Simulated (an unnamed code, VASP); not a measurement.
# Pt3PbC in two plane-wave programs, part 2 of 3

Aim: how closely do two programs agree when they are given the same cell, functional and k mesh? The cell is taken from a series of runs on this material, whose earlier steps may have relaxed, scaled, displaced or heated it; both programs get it as it stands.

VASP 6.6.1 and the unnamed code.

So far: Set-up; VASP: zone-centre phonons, PBEsol.

### Step 2. VASP: zone-centre phonons, PBEsol (continued)

Level of this step: PBEsol; plane waves and PAW (Pt, Pb_d, C) (VASP).

Parts of OUTCAR (step 2):

```text
ion  position               nearest neighbor table
   1  0.000  0.500  0.500-   5 2.14   5 2.14   4 3.03   2 3.03   2 3.03   4 3.03   3 3.03   4 3.03
                             4 3.03   2 3.03   3 3.03   3 3.03   2 3.03   3 3.03
   2  0.500  0.500  0.000-   5 2.14   5 2.14   4 3.03   1 3.03   1 3.03   3 3.03   3 3.03   3 3.03
                             4 3.03   3 3.03   1 3.03   4 3.03   1 3.03   4 3.03
   3  0.500  0.000  0.500-   5 2.14   5 2.14   4 3.03   1 3.03   2 3.03   4 3.03   1 3.03   2 3.03
                             2 3.03   2 3.03   1 3.03   4 3.03   4 3.03   1 3.03
   4  0.000  0.000  0.000-   1 3.03   2 3.03   3 3.03   1 3.03   3 3.03   1 3.03   2 3.03   1 3.03
                             2 3.03   3 3.03   3 3.03   2 3.03
   5  0.500  0.500  0.500-   1 2.14   2 2.14   3 2.14   2 2.14   3 2.14   1 2.14

  LATTYP: Found a simple cubic cell.
 ALAT       =     4.2811329647

 Subroutine GETGRP returns: Found 48 space group operations
 (whereof 48 operations were pure point group operations)

The static configuration has the point symmetry O_h .

 Found     35 irreducible k-points:

   k-points           NKPTS =     35   k-points in BZ     NKDIM =     35   number of bands    NBANDS=     30

   dimension x,y,z NGX =    36 NGY =   36 NGZ =   36
   dimension x,y,z NGXF=    72 NGYF=   72 NGZF=   72

   ENCUT  =  600.0 eV  44.10 Ry    6.64 a.u.   8.55  8.55  8.55*2*pi/ulx,y,z

   NELECT =      48.0000    total number of electrons

 k-points in reciprocal lattice and weights: Automatic mesh
   0.00000000  0.00000000  0.00000000       0.002
   0.12500000  0.00000000  0.00000000       0.012
   0.25000000  0.00000000  0.00000000       0.012
   0.37500000  0.00000000  0.00000000       0.012
   0.50000000  0.00000000  0.00000000       0.006
   0.12500000  0.12500000  0.00000000       0.023
   0.25000000  0.12500000  0.00000000       0.047
   0.37500000  0.12500000  0.00000000       0.047
   0.50000000  0.12500000  0.00000000       0.023
[...]
0.50000000  0.50000000  0.37500000       0.012
   0.50000000  0.50000000  0.50000000       0.002

 average (electrostatic) potential at core
       1 -63.8687       2 -63.8687       3 -63.8687       4 -86.7557       5 -46.6428

 POSITION                                       TOTAL-FORCE (eV/Angst)
 -----------------------------------------------------------------------------------
      0.00000      2.14057      2.14057         0.000000      0.000000      0.000000
      2.14057      2.14057      0.00000         0.000000      0.000000      0.000000
      2.14057      0.00000      2.14057         0.000000      0.000000      0.000000
      0.00000      0.00000      0.00000         0.000000      0.000000      0.000000
      2.14057      2.14057      2.14057         0.000000      0.000000      0.000000
 -----------------------------------------------------------------------------------
    total drift:                                0.000000      0.000000      0.000000

 Eigenvectors and eigenvalues of the dynamical matrix
 ----------------------------------------------------

   1 f  =    7.251958 THz    45.565393 2PiTHz  241.899266 cm-1    29.991673 meV
             X         Y         Z           dx          dy          dz
      0.000000  2.140566  2.140566    -0.000000    0.000000   -0.202300
      2.140566  2.140566  0.000000     0.000000    0.000000    0.506656
      2.140566  0.000000  2.140566     0.000000   -0.000000   -0.202300
      0.000000  0.000000  0.000000    -0.000000   -0.000000    0.095725
      2.140566  2.140566  2.140566     0.000000    0.000000   -0.807642

   2 f  =    7.251958 THz    45.565393 2PiTHz  241.899266 cm-1    29.991673 meV
             X         Y         Z           dx          dy          dz
      0.000000  2.140566  2.140566     0.113850   -0.197126   -0.000000
      2.140566  2.140566  0.000000    -0.045459   -0.197126   -0.000000
      2.140566  0.000000  2.140566    -0.045459    0.493699   -0.000000
      0.000000  0.000000  0.000000     0.021510    0.093277   -0.000000
      2.140566  2.140566  2.140566    -0.181485   -0.786987   -0.000000

   3 f  =    7.251958 THz    45.565393 2PiTHz  241.899266 cm-1    29.991673 meV
             X         Y         Z           dx          dy          dz
      0.000000  2.140566  2.140566     0.493699    0.045459   -0.000000
      2.140566  2.140566  0.000000    -0.197126    0.045459   -0.000000
      2.140566  0.000000  2.140566    -0.197126   -0.113850    0.000000
      0.000000  0.000000  0.000000     0.093277   -0.021510   -0.000000
      2.140566  2.140566  2.140566    -0.786987    0.181485   -0.000000

   4 f  =    2.648180 THz    16.639004 2PiTHz   88.333770 cm-1    10.951987 meV
             X         Y         Z           dx          dy          dz
      0.000000  2.140566  2.140566    -0.246516    0.179070    0.001037
      2.140566  2.140566  0.000000    -0.226801    0.179070    0.001127
      2.140566  0.000000  2.140566    -0.226801    0.194636    0.001037
      0.000000  0.000000  0.000000     0.671457   -0.530147   -0.003069
      2.140566  2.140566  2.140566     0.038557   -0.030442   -0.000176

   5 f  =    2.648180 THz    16.639004 2PiTHz   88.333770 cm-1    10.951987 meV
             X         Y         Z           dx          dy          dz
      0.000000  2.140566  2.140566    -0.062862   -0.071665   -0.273907
      2.140566  2.140566  0.000000    -0.057835   -0.071665   -0.297717
      2.140566  0.000000  2.140566    -0.057835   -0.077895   -0.273907
      0.000000  0.000000  0.000000     0.171223    0.212169    0.810917
      2.140566  2.140566  2.140566     0.009832    0.012183    0.046565

   6 f  =    2.648180 THz    16.639004 2PiTHz   88.333770 cm-1    10.951987 meV
             X         Y         Z           dx          dy          dz
      0.000000  2.140566  2.140566    -0.184208   -0.215184    0.092085
      2.140566  2.140566  0.000000    -0.169477   -0.215184    0.100090
      2.140566  0.000000  2.140566    -0.169477   -0.233889    0.092085
      0.000000  0.000000  0.000000     0.501744    0.637063   -0.272623
      2.140566  2.140566  2.140566     0.028812    0.036582   -0.015655

   7 f  =    1.318384 THz     8.283652 2PiTHz   43.976560 cm-1     5.452396 meV
             X         Y         Z           dx          dy          dz
      0.000000  2.140566  2.140566    -0.000000    0.145958    0.098385
      2.140566  2.140566  0.000000     0.684848   -0.145958   -0.000000
      2.140566  0.000000  2.140566    -0.684848   -0.000000   -0.098385
      0.000000  0.000000  0.000000    -0.000000    0.000000   -0.000000
      2.140566  2.140566  2.140566    -0.000000   -0.000000   -0.000000

   8 f  =    1.318384 THz     8.283652 2PiTHz   43.976560 cm-1     5.452396 meV
             X         Y         Z           dx          dy          dz
      0.000000  2.140566  2.140566    -0.000000   -0.468643   -0.500847
      2.140566  2.140566  0.000000     0.171831    0.468643   -0.000000
      2.140566  0.000000  2.140566    -0.171831   -0.000000    0.500847
      0.000000  0.000000  0.000000    -0.000000    0.000000   -0.000000
      2.140566  2.140566  2.140566    -0.000000    0.000000   -0.000000

   9 f  =    1.318384 THz     8.283652 2PiTHz   43.976560 cm-1     5.452396 meV
             X         Y         Z           dx          dy          dz
      0.000000  2.140566  2.140566     0.000000   -0.508989    0.489359
      2.140566  2.140566  0.000000     0.038177    0.508989    0.000000
      2.140566  0.000000  2.140566    -0.038177   -0.000000   -0.489359
      0.000000  0.000000  0.000000     0.000000   -0.000000    0.000000
      2.140566  2.140566  2.140566     0.000000   -0.000000    0.000000

  10 f/i=    0.002342 THz     0.014717 2PiTHz    0.078128 cm-1     0.009687 meV
             X         Y         Z           dx          dy          dz
      0.000000  2.140566  2.140566    -0.247605   -0.421967    0.058688
      2.140566  2.140566  0.000000    -0.247828   -0.421967    0.058635
      2.140566  0.000000  2.140566    -0.247828   -0.421588    0.058688
      0.000000  0.000000  0.000000    -0.254800   -0.433839    0.060339
      2.140566  2.140566  2.140566    -0.061377   -0.104504    0.014535

  11 f/i=    0.002342 THz     0.014717 2PiTHz    0.078128 cm-1     0.009687 meV
             X         Y         Z           dx          dy          dz
      0.000000  2.140566  2.140566    -0.425578    0.246639   -0.025416
      2.140566  2.140566  0.000000    -0.425960    0.246639   -0.025393
      2.140566  0.000000  2.140566    -0.425960    0.246417   -0.025416
      0.000000  0.000000  0.000000    -0.437945    0.253578   -0.026131
      2.140566  2.140566  2.140566    -0.105493    0.061082   -0.006294

  12 f/i=    0.002342 THz     0.014717 2PiTHz    0.078128 cm-1     0.009687 meV
             X         Y         Z           dx          dy          dz
      0.000000  2.140566  2.140566     0.007602    0.063501    0.488701
      2.140566  2.140566  0.000000     0.007608    0.063501    0.488262
      2.140566  0.000000  2.140566     0.007608    0.063444    0.488701
      0.000000  0.000000  0.000000     0.007822    0.065287    0.502450
      2.140566  2.140566  2.140566     0.001884    0.015726    0.121031

  13 f/i=    3.453531 THz    21.699178 2PiTHz  115.197407 cm-1    14.282652 meV
             X         Y         Z           dx          dy          dz
      0.000000  2.140566  2.140566     0.007471    0.005469    0.364145
      2.140566  2.140566  0.000000    -0.004291    0.005469   -0.634047
      2.140566  0.000000  2.140566    -0.004291   -0.009523    0.364145
      0.000000  0.000000  0.000000    -0.000545    0.000694    0.046217
      2.140566  2.140566  2.140566     0.006772   -0.008631   -0.574701

  14 f/i=    3.453531 THz    21.699178 2PiTHz  115.197407 cm-1    14.282652 meV
             X         Y         Z           dx          dy          dz
      0.000000  2.140566  2.140566    -0.401773   -0.281705    0.006950
      2.140566  2.140566  0.000000     0.230746   -0.281705   -0.012101
      2.140566  0.000000  2.140566     0.230746    0.490503    0.006950
      0.000000  0.000000  0.000000     0.029286   -0.035754    0.000882
      2.140566  2.140566  2.140566    -0.364168    0.444593   -0.010968

  15 f/i=    3.453531 THz    21.699178 2PiTHz  115.197407 cm-1    14.282652 meV
             X         Y         Z           dx          dy          dz
      0.000000  2.140566  2.140566     0.490596   -0.230786    0.000146
      2.140566  2.140566  0.000000    -0.281758   -0.230786   -0.000255
      2.140566  0.000000  2.140566    -0.281758    0.401843    0.000146
      0.000000  0.000000  0.000000    -0.035761   -0.029291    0.000019
      2.140566  2.140566  2.140566     0.444677    0.364231   -0.000231

 ELASTIC MODULI CONTR FROM IONIC RELAXATION (kBar)
 Direction    XX          YY          ZZ          XY          YZ          ZX
 --------------------------------------------------------------------------------
 XX           0.0000      0.0000      0.0000      0.0000      0.0000      0.0000
 YY           0.0000      0.0000      0.0000      0.0000      0.0000      0.0000
 ZZ           0.0000      0.0000      0.0000      0.0000      0.0000      0.0000
 XY           0.0000      0.0000      0.0000      0.0000      0.0000      0.0000
 YZ           0.0000      0.0000      0.0000      0.0000      0.0000      0.0000
 ZX           0.0000      0.0000      0.0000      0.0000      0.0000      0.0000
 --------------------------------------------------------------------------------
```

(Continued in part 3 of 3.)

[Lines on the potential files, build, host, timing and source positions are cut from VASP's logs without a mark.]

[Logs are printed without paths, hosts, clocks, repeated set-up lines and the standing remarks that a program may print on its own settings, such as how far it seeks lower states.]

[Hosts, paths, dates, database ids (printed as entryN), source tags and the programs' standing remarks are cut or masked in the printed files.]

[VASP runs that did not converge can be left out without a line of their own.]
